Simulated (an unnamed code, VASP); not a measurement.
# GaSb in two plane-wave programs, part 4 of 4

One calculation is typed for both programs; each brings its own data sets. How far apart do they land? The structure shown is the end of the unnamed-code relaxation below.

VASP 6.6.1 and the unnamed code.

So far. Step 3 (VASP: single point, r2SCAN, pair 1): The run ends at a pressure of 5.46 GPa, with forces up to 0.0014 eV/Å.

**6. VASP: single point, r2SCAN, pair 2**

Level of this step: r2SCAN; plane waves and PAW (Ga_d, Sb) (VASP).

The same cell, functional, mesh and smearing now go to VASP, with its own data sets.

Input file INCAR:

```
SYSTEM = GaSb
PREC = Accurate
ENCUT = 550
EDIFF = 1E-06
NELM = 120
ISMEAR = 0
SIGMA = 0.02
LREAL = .FALSE.
ALGO = Normal
METAGGA = R2SCAN
LASPH = .TRUE.
NBANDS = 15
LORBIT = 11
LWAVE = .FALSE.
LCHARG = .FALSE.
ISIF = 2
ISYM = 2
GGA_COMPAT = .FALSE.
EFERMI = MIDGAP
LMIXTAU = .TRUE.
KPAR = 2
```

Input file POSCAR:

```
GaSb
1.0
   -0.0001139635      3.0043242346      3.0043242346
    3.0043242346     -0.0001139635      3.0043242346
    3.0043242346      3.0043242346     -0.0001139635
Ga Sb
1 1
Direct
    0.0000021558      0.0000021558      0.0000021558
    0.7500021558      0.7500021558      0.7500021558
```

Input file KPOINTS:

```
Points of the shifted mesh
1728
Reciprocal
 0.0416666667  0.0416666667  0.0416666667 1
 0.0416666667  0.0416666667  0.1250000000 1
 0.0416666667  0.0416666667  0.2083333333 1
 0.0416666667  0.0416666667  0.2916666667 1
 0.0416666667  0.0416666667  0.3750000000 1
 0.0416666667  0.0416666667  0.4583333333 1
 0.0416666667  0.0416666667  0.5416666667 1
 0.0416666667  0.0416666667  0.6250000000 1
 0.0416666667  0.0416666667  0.7083333333 1
 0.0416666667  0.0416666667  0.7916666667 1
 0.0416666667  0.0416666667  0.8750000000 1
 0.0416666667  0.0416666667  0.9583333333 1
 0.0416666667  0.1250000000  0.0416666667 1
 0.0416666667  0.1250000000  0.1250000000 1
 0.0416666667  0.1250000000  0.2083333333 1
 0.0416666667  0.1250000000  0.2916666667 1
 0.0416666667  0.1250000000  0.3750000000 1
 0.0416666667  0.1250000000  0.4583333333 1
 0.0416666667  0.1250000000  0.5416666667 1
 0.0416666667  0.1250000000  0.6250000000 1
 0.0416666667  0.1250000000  0.7083333333 1
 0.0416666667  0.1250000000  0.7916666667 1
 0.0416666667  0.1250000000  0.8750000000 1
 0.0416666667  0.1250000000  0.9583333333 1
 0.0416666667  0.2083333333  0.0416666667 1
 0.0416666667  0.2083333333  0.1250000000 1
 0.0416666667  0.2083333333  0.2083333333 1
 0.0416666667  0.2083333333  0.2916666667 1
 0.0416666667  0.2083333333  0.3750000000 1
 0.0416666667  0.2083333333  0.4583333333 1
 0.0416666667  0.2083333333  0.5416666667 1
 0.0416666667  0.2083333333  0.6250000000 1
 0.0416666667  0.2083333333  0.7083333333 1
 0.0416666667  0.2083333333  0.7916666667 1
 0.0416666667  0.2083333333  0.8750000000 1
 0.0416666667  0.2083333333  0.9583333333 1
 0.0416666667  0.2916666667  0.0416666667 1
 0.0416666667  0.2916666667  0.1250000000 1
 0.0416666667  0.2916666667  0.2083333333 1
 0.0416666667  0.2916666667  0.2916666667 1
 0.0416666667  0.2916666667  0.3750000000 1
 0.0416666667  0.2916666667  0.4583333333 1
 0.0416666667  0.2916666667  0.5416666667 1
 0.0416666667  0.2916666667  0.6250000000 1
 0.0416666667  0.2916666667  0.7083333333 1
 0.0416666667  0.2916666667  0.7916666667 1
 0.0416666667  0.2916666667  0.8750000000 1
 0.0416666667  0.2916666667  0.9583333333 1
 0.0416666667  0.3750000000  0.0416666667 1
 0.0416666667  0.3750000000  0.1250000000 1
 0.0416666667  0.3750000000  0.2083333333 1
 0.0416666667  0.3750000000  0.2916666667 1
 0.0416666667  0.3750000000  0.3750000000 1
 0.0416666667  0.3750000000  0.4583333333 1
 0.0416666667  0.3750000000  0.5416666667 1
 0.0416666667  0.3750000000  0.6250000000 1
 0.0416666667  0.3750000000  0.7083333333 1
 0.0416666667  0.3750000000  0.7916666667 1
 0.0416666667  0.3750000000  0.8750000000 1
 0.0416666667  0.3750000000  0.9583333333 1
 0.0416666667  0.4583333333  0.0416666667 1
 0.0416666667  0.4583333333  0.1250000000 1
 0.0416666667  0.4583333333  0.2083333333 1
 0.0416666667  0.4583333333  0.2916666667 1
 0.0416666667  0.4583333333  0.3750000000 1
 0.0416666667  0.4583333333  0.4583333333 1
 0.0416666667  0.4583333333  0.5416666667 1
 0.0416666667  0.4583333333  0.6250000000 1
 0.0416666667  0.4583333333  0.7083333333 1
 0.0416666667  0.4583333333  0.7916666667 1
 0.0416666667  0.4583333333  0.8750000000 1
 0.0416666667  0.4583333333  0.9583333333 1
 0.0416666667  0.5416666667  0.0416666667 1
 0.0416666667  0.5416666667  0.1250000000 1
 0.0416666667  0.5416666667  0.2083333333 1
 0.0416666667  0.5416666667  0.2916666667 1
 0.0416666667  0.5416666667  0.3750000000 1
 0.0416666667  0.5416666667  0.4583333333 1
 0.0416666667  0.5416666667  0.5416666667 1
 0.0416666667  0.5416666667  0.6250000000 1
 0.0416666667  0.5416666667  0.7083333333 1
 0.0416666667  0.5416666667  0.7916666667 1
 0.0416666667  0.5416666667  0.8750000000 1
 0.0416666667  0.5416666667  0.9583333333 1
 0.0416666667  0.6250000000  0.0416666667 1
 0.0416666667  0.6250000000  0.1250000000 1
 0.0416666667  0.6250000000  0.2083333333 1
 0.0416666667  0.6250000000  0.2916666667 1
 0.0416666667  0.6250000000  0.3750000000 1
 0.0416666667  0.6250000000  0.4583333333 1
 0.0416666667  0.6250000000  0.5416666667 1
 0.0416666667  0.6250000000  0.6250000000 1
 0.0416666667  0.6250000000  0.7083333333 1
 0.0416666667  0.6250000000  0.7916666667 1
 0.0416666667  0.6250000000  0.8750000000 1
 0.0416666667  0.6250000000  0.9583333333 1
 0.0416666667  0.7083333333  0.0416666667 1
 0.0416666667  0.7083333333  0.1250000000 1
 0.0416666667  0.7083333333  0.2083333333 1
 0.0416666667  0.7083333333  0.2916666667 1
 0.0416666667  0.7083333333  0.3750000000 1
 0.0416666667  0.7083333333  0.4583333333 1
 0.0416666667  0.7083333333  0.5416666667 1
 0.0416666667  0.7083333333  0.6250000000 1
 0.0416666667  0.7083333333  0.7083333333 1
 0.0416666667  0.7083333333  0.7916666667 1
 0.0416666667  0.7083333333  0.8750000000 1
 0.0416666667  0.7083333333  0.9583333333 1
 0.0416666667  0.7916666667  0.0416666667 1
 0.0416666667  0.7916666667  0.1250000000 1
 0.0416666667  0.7916666667  0.2083333333 1
 0.0416666667  0.7916666667  0.2916666667 1
[... 1390 lines left out ...]
 0.8750000000  0.4583333333  0.1250000000 1
 0.8750000000  0.4583333333  0.2083333333 1
 0.8750000000  0.4583333333  0.2916666667 1
 0.8750000000  0.4583333333  0.3750000000 1
 0.8750000000  0.4583333333  0.4583333333 1
 0.8750000000  0.4583333333  0.5416666667 1
 0.8750000000  0.4583333333  0.6250000000 1
 0.8750000000  0.4583333333  0.7083333333 1
 0.8750000000  0.4583333333  0.7916666667 1
 0.8750000000  0.4583333333  0.8750000000 1
 0.8750000000  0.4583333333  0.9583333333 1
 0.8750000000  0.5416666667  0.0416666667 1
 0.8750000000  0.5416666667  0.1250000000 1
 0.8750000000  0.5416666667  0.2083333333 1
 0.8750000000  0.5416666667  0.2916666667 1
 0.8750000000  0.5416666667  0.3750000000 1
 0.8750000000  0.5416666667  0.4583333333 1
 0.8750000000  0.5416666667  0.5416666667 1
 0.8750000000  0.5416666667  0.6250000000 1
 0.8750000000  0.5416666667  0.7083333333 1
 0.8750000000  0.5416666667  0.7916666667 1
 0.8750000000  0.5416666667  0.8750000000 1
 0.8750000000  0.5416666667  0.9583333333 1
 0.8750000000  0.6250000000  0.0416666667 1
 0.8750000000  0.6250000000  0.1250000000 1
 0.8750000000  0.6250000000  0.2083333333 1
 0.8750000000  0.6250000000  0.2916666667 1
 0.8750000000  0.6250000000  0.3750000000 1
 0.8750000000  0.6250000000  0.4583333333 1
 0.8750000000  0.6250000000  0.5416666667 1
 0.8750000000  0.6250000000  0.6250000000 1
 0.8750000000  0.6250000000  0.7083333333 1
 0.8750000000  0.6250000000  0.7916666667 1
 0.8750000000  0.6250000000  0.8750000000 1
 0.8750000000  0.6250000000  0.9583333333 1
 0.8750000000  0.7083333333  0.0416666667 1
 0.8750000000  0.7083333333  0.1250000000 1
 0.8750000000  0.7083333333  0.2083333333 1
 0.8750000000  0.7083333333  0.2916666667 1
 0.8750000000  0.7083333333  0.3750000000 1
 0.8750000000  0.7083333333  0.4583333333 1
 0.8750000000  0.7083333333  0.5416666667 1
 0.8750000000  0.7083333333  0.6250000000 1
 0.8750000000  0.7083333333  0.7083333333 1
 0.8750000000  0.7083333333  0.7916666667 1
 0.8750000000  0.7083333333  0.8750000000 1
 0.8750000000  0.7083333333  0.9583333333 1
 0.8750000000  0.7916666667  0.0416666667 1
 0.8750000000  0.7916666667  0.1250000000 1
 0.8750000000  0.7916666667  0.2083333333 1
 0.8750000000  0.7916666667  0.2916666667 1
 0.8750000000  0.7916666667  0.3750000000 1
 0.8750000000  0.7916666667  0.4583333333 1
 0.8750000000  0.7916666667  0.5416666667 1
 0.8750000000  0.7916666667  0.6250000000 1
 0.8750000000  0.7916666667  0.7083333333 1
 0.8750000000  0.7916666667  0.7916666667 1
 0.8750000000  0.7916666667  0.8750000000 1
 0.8750000000  0.7916666667  0.9583333333 1
 0.8750000000  0.8750000000  0.0416666667 1
 0.8750000000  0.8750000000  0.1250000000 1
 0.8750000000  0.8750000000  0.2083333333 1
 0.8750000000  0.8750000000  0.2916666667 1
 0.8750000000  0.8750000000  0.3750000000 1
 0.8750000000  0.8750000000  0.4583333333 1
 0.8750000000  0.8750000000  0.5416666667 1
 0.8750000000  0.8750000000  0.6250000000 1
 0.8750000000  0.8750000000  0.7083333333 1
 0.8750000000  0.8750000000  0.7916666667 1
 0.8750000000  0.8750000000  0.8750000000 1
 0.8750000000  0.8750000000  0.9583333333 1
 0.8750000000  0.9583333333  0.0416666667 1
 0.8750000000  0.9583333333  0.1250000000 1
 0.8750000000  0.9583333333  0.2083333333 1
 0.8750000000  0.9583333333  0.2916666667 1
 0.8750000000  0.9583333333  0.3750000000 1
 0.8750000000  0.9583333333  0.4583333333 1
 0.8750000000  0.9583333333  0.5416666667 1
 0.8750000000  0.9583333333  0.6250000000 1
 0.8750000000  0.9583333333  0.7083333333 1
 0.8750000000  0.9583333333  0.7916666667 1
 0.8750000000  0.9583333333  0.8750000000 1
 0.8750000000  0.9583333333  0.9583333333 1
 0.9583333333  0.0416666667  0.0416666667 1
 0.9583333333  0.0416666667  0.1250000000 1
 0.9583333333  0.0416666667  0.2083333333 1
 0.9583333333  0.0416666667  0.2916666667 1
 0.9583333333  0.0416666667  0.3750000000 1
 0.9583333333  0.0416666667  0.4583333333 1
 0.9583333333  0.0416666667  0.5416666667 1
 0.9583333333  0.0416666667  0.6250000000 1
 0.9583333333  0.0416666667  0.7083333333 1
 0.9583333333  0.0416666667  0.7916666667 1
 0.9583333333  0.0416666667  0.8750000000 1
 0.9583333333  0.0416666667  0.9583333333 1
 0.9583333333  0.1250000000  0.0416666667 1
 0.9583333333  0.1250000000  0.1250000000 1
 0.9583333333  0.1250000000  0.2083333333 1
 0.9583333333  0.1250000000  0.2916666667 1
 0.9583333333  0.1250000000  0.3750000000 1
 0.9583333333  0.1250000000  0.4583333333 1
 0.9583333333  0.1250000000  0.5416666667 1
 0.9583333333  0.1250000000  0.6250000000 1
 0.9583333333  0.1250000000  0.7083333333 1
 0.9583333333  0.1250000000  0.7916666667 1
 0.9583333333  0.1250000000  0.8750000000 1
 0.9583333333  0.1250000000  0.9583333333 1
 0.9583333333  0.2083333333  0.0416666667 1
 0.9583333333  0.2083333333  0.1250000000 1
 0.9583333333  0.2083333333  0.2083333333 1
 0.9583333333  0.2083333333  0.2916666667 1
 0.9583333333  0.2083333333  0.3750000000 1
 0.9583333333  0.2083333333  0.4583333333 1
 0.9583333333  0.2083333333  0.5416666667 1
 0.9583333333  0.2083333333  0.6250000000 1
 0.9583333333  0.2083333333  0.7083333333 1
 0.9583333333  0.2083333333  0.7916666667 1
 0.9583333333  0.2083333333  0.8750000000 1
 0.9583333333  0.2083333333  0.9583333333 1
 0.9583333333  0.2916666667  0.0416666667 1
 0.9583333333  0.2916666667  0.1250000000 1
 0.9583333333  0.2916666667  0.2083333333 1
 0.9583333333  0.2916666667  0.2916666667 1
 0.9583333333  0.2916666667  0.3750000000 1
 0.9583333333  0.2916666667  0.4583333333 1
 0.9583333333  0.2916666667  0.5416666667 1
 0.9583333333  0.2916666667  0.6250000000 1
 0.9583333333  0.2916666667  0.7083333333 1
 0.9583333333  0.2916666667  0.7916666667 1
 0.9583333333  0.2916666667  0.8750000000 1
 0.9583333333  0.2916666667  0.9583333333 1
 0.9583333333  0.3750000000  0.0416666667 1
 0.9583333333  0.3750000000  0.1250000000 1
 0.9583333333  0.3750000000  0.2083333333 1
 0.9583333333  0.3750000000  0.2916666667 1
 0.9583333333  0.3750000000  0.3750000000 1
 0.9583333333  0.3750000000  0.4583333333 1
 0.9583333333  0.3750000000  0.5416666667 1
 0.9583333333  0.3750000000  0.6250000000 1
 0.9583333333  0.3750000000  0.7083333333 1
 0.9583333333  0.3750000000  0.7916666667 1
 0.9583333333  0.3750000000  0.8750000000 1
 0.9583333333  0.3750000000  0.9583333333 1
 0.9583333333  0.4583333333  0.0416666667 1
 0.9583333333  0.4583333333  0.1250000000 1
 0.9583333333  0.4583333333  0.2083333333 1
 0.9583333333  0.4583333333  0.2916666667 1
 0.9583333333  0.4583333333  0.3750000000 1
 0.9583333333  0.4583333333  0.4583333333 1
 0.9583333333  0.4583333333  0.5416666667 1
 0.9583333333  0.4583333333  0.6250000000 1
 0.9583333333  0.4583333333  0.7083333333 1
 0.9583333333  0.4583333333  0.7916666667 1
 0.9583333333  0.4583333333  0.8750000000 1
 0.9583333333  0.4583333333  0.9583333333 1
 0.9583333333  0.5416666667  0.0416666667 1
 0.9583333333  0.5416666667  0.1250000000 1
 0.9583333333  0.5416666667  0.2083333333 1
 0.9583333333  0.5416666667  0.2916666667 1
 0.9583333333  0.5416666667  0.3750000000 1
 0.9583333333  0.5416666667  0.4583333333 1
 0.9583333333  0.5416666667  0.5416666667 1
 0.9583333333  0.5416666667  0.6250000000 1
 0.9583333333  0.5416666667  0.7083333333 1
 0.9583333333  0.5416666667  0.7916666667 1
 0.9583333333  0.5416666667  0.8750000000 1
 0.9583333333  0.5416666667  0.9583333333 1
 0.9583333333  0.6250000000  0.0416666667 1
 0.9583333333  0.6250000000  0.1250000000 1
 0.9583333333  0.6250000000  0.2083333333 1
 0.9583333333  0.6250000000  0.2916666667 1
 0.9583333333  0.6250000000  0.3750000000 1
 0.9583333333  0.6250000000  0.4583333333 1
 0.9583333333  0.6250000000  0.5416666667 1
 0.9583333333  0.6250000000  0.6250000000 1
 0.9583333333  0.6250000000  0.7083333333 1
 0.9583333333  0.6250000000  0.7916666667 1
 0.9583333333  0.6250000000  0.8750000000 1
 0.9583333333  0.6250000000  0.9583333333 1
 0.9583333333  0.7083333333  0.0416666667 1
 0.9583333333  0.7083333333  0.1250000000 1
 0.9583333333  0.7083333333  0.2083333333 1
 0.9583333333  0.7083333333  0.2916666667 1
 0.9583333333  0.7083333333  0.3750000000 1
 0.9583333333  0.7083333333  0.4583333333 1
 0.9583333333  0.7083333333  0.5416666667 1
 0.9583333333  0.7083333333  0.6250000000 1
 0.9583333333  0.7083333333  0.7083333333 1
 0.9583333333  0.7083333333  0.7916666667 1
 0.9583333333  0.7083333333  0.8750000000 1
 0.9583333333  0.7083333333  0.9583333333 1
 0.9583333333  0.7916666667  0.0416666667 1
 0.9583333333  0.7916666667  0.1250000000 1
 0.9583333333  0.7916666667  0.2083333333 1
 0.9583333333  0.7916666667  0.2916666667 1
 0.9583333333  0.7916666667  0.3750000000 1
 0.9583333333  0.7916666667  0.4583333333 1
 0.9583333333  0.7916666667  0.5416666667 1
 0.9583333333  0.7916666667  0.6250000000 1
 0.9583333333  0.7916666667  0.7083333333 1
 0.9583333333  0.7916666667  0.7916666667 1
 0.9583333333  0.7916666667  0.8750000000 1
 0.9583333333  0.7916666667  0.9583333333 1
 0.9583333333  0.8750000000  0.0416666667 1
 0.9583333333  0.8750000000  0.1250000000 1
 0.9583333333  0.8750000000  0.2083333333 1
 0.9583333333  0.8750000000  0.2916666667 1
 0.9583333333  0.8750000000  0.3750000000 1
 0.9583333333  0.8750000000  0.4583333333 1
 0.9583333333  0.8750000000  0.5416666667 1
 0.9583333333  0.8750000000  0.6250000000 1
 0.9583333333  0.8750000000  0.7083333333 1
 0.9583333333  0.8750000000  0.7916666667 1
 0.9583333333  0.8750000000  0.8750000000 1
 0.9583333333  0.8750000000  0.9583333333 1
 0.9583333333  0.9583333333  0.0416666667 1
 0.9583333333  0.9583333333  0.1250000000 1
 0.9583333333  0.9583333333  0.2083333333 1
 0.9583333333  0.9583333333  0.2916666667 1
 0.9583333333  0.9583333333  0.3750000000 1
 0.9583333333  0.9583333333  0.4583333333 1
 0.9583333333  0.9583333333  0.5416666667 1
 0.9583333333  0.9583333333  0.6250000000 1
 0.9583333333  0.9583333333  0.7083333333 1
 0.9583333333  0.9583333333  0.7916666667 1
 0.9583333333  0.9583333333  0.8750000000 1
 0.9583333333  0.9583333333  0.9583333333 1
```

The projector-augmented-wave data sets are Ga_d and Sb (PBE family, release 64).

Launch:

```bash
mpirun -np 2 vasp_std
```

Numbers of over 12 decimals in the logs are rounded to 6 here.

The program printed:

```text
[banner, memory and clock lines left out]
running    2 mpi-ranks, on    1 nodes
[...]
[... a notice as in an earlier step ...]

 LDA part: xc-table for (None), standard interpolation
 POSCAR, INCAR and KPOINTS ok, starting setup
[...]
entering main loop
       N       E                     dE             d eps       ncg     rms          rms(c)
DAV:   1     0.547042354912E+02    0.54704E+02   -0.92261E+03 52488   0.161E+03
DAV:   2    -0.326375099122E+02   -0.87342E+02   -0.84121E+02 60191   0.328E+02
DAV:   3    -0.392520782779E+02   -0.66146E+01   -0.65944E+01 61969   0.720E+01
DAV:   4    -0.393677585722E+02   -0.11568E+00   -0.11566E+00 63687   0.107E+01
[...]
DAV:  16    -0.375662984992E+02   -0.33360E-04   -0.17135E-05 53576   0.590E-02    0.120E-02
DAV:  17    -0.375663012701E+02   -0.27709E-05   -0.32823E-06 67079   0.228E-02    0.504E-03
DAV:  18    -0.375663014089E+02   -0.13882E-06   -0.77073E-07 42426   0.144E-02
   1 F= -.37566301E+02 E0= -.37566301E+02  d E =0.000000E+00
```

Parts of OUTCAR (step 6):

```text
  Total        1.3135147      1.3135147      1.3135147      0.0008784      0.0008784      0.0008784
  in kB       38.8016679     38.8016679     38.8016679      0.0259488      0.0259488      0.0259488
  external PRESSURE =      38.8016679 kB  Pullay stress =       0.0000000 kB

 POSITION                                       TOTAL-FORCE (eV/Angst)
 -----------------------------------------------------------------------------------
      0.00001      0.00001      0.00001         0.000821      0.000821      0.000821
      4.50641      4.50641      4.50641        -0.000821     -0.000821     -0.000821
 -----------------------------------------------------------------------------------
    total drift:                               -0.000018     -0.000018     -0.000018

  FREE ENERGIE OF THE ION-ELECTRON SYSTEM (eV)
  ---------------------------------------------------
  free  energy   TOTEN  =       -37.5663014089 eV

  energy  without entropy=      -37.5663014089  energy(sigma->0) =      -37.56630141

[... 1 part as in an earlier step ...]

[... 2 further parts left out ...]
[key lines of the parts left out:]
E-fermi :   5.6552
```

The run ends at a pressure of 3.88 GPa, with forces up to 0.0014 eV/Å.

**7. Comparison**

What differs besides the data sets and the points named for the pairs above, as far as they apply: the data sets hold 28 valence electrons in the unnamed code (on its PAW soft_1 files) and 18 in VASP. Total energies have different zeros and are not compared.

Both answers:

```
              quantity  unnamed  VASP  difference
        pressure (GPa)    3.79   3.88       -0.09
gap on the k mesh (eV)   0.882  0.863      +0.019
```

A gap on the mesh is an upper bound, since the band edges may lie between its points.

**8. Results**

| Item | Value |
| --- | --- |
| difference in gap on the k mesh (single point, r2SCAN, pair 1) | 0.020 eV |
| difference in gap on the k mesh (single point, r2SCAN, pair 2) | 0.019 eV |

In words: The difference in gap on the k mesh is 0.020 eV (single point, r2SCAN, pair 1), within the 0.08 eV picked in this series as the mark of a large difference. The data sets hold unlike numbers of valence electrons (28 in the unnamed code and 18 in VASP), so part of the differences may come from the potentials. Such differences can come from data sets, numerical settings and the points named under the comparisons, not from the functional's error against experiment.

[Lines on the potential files, build, host, timing and source positions are cut from VASP's logs without a mark.]

[Logs are printed without paths, hosts, clocks, repeated set-up lines and the standing remarks that a program may print on its own settings, such as how far it seeks lower states.]

[Hosts, paths, dates, database ids (printed as entryN), source tags and the programs' standing remarks are cut or masked in the printed files.]

[VASP runs that did not converge can be left out without a line of their own.]
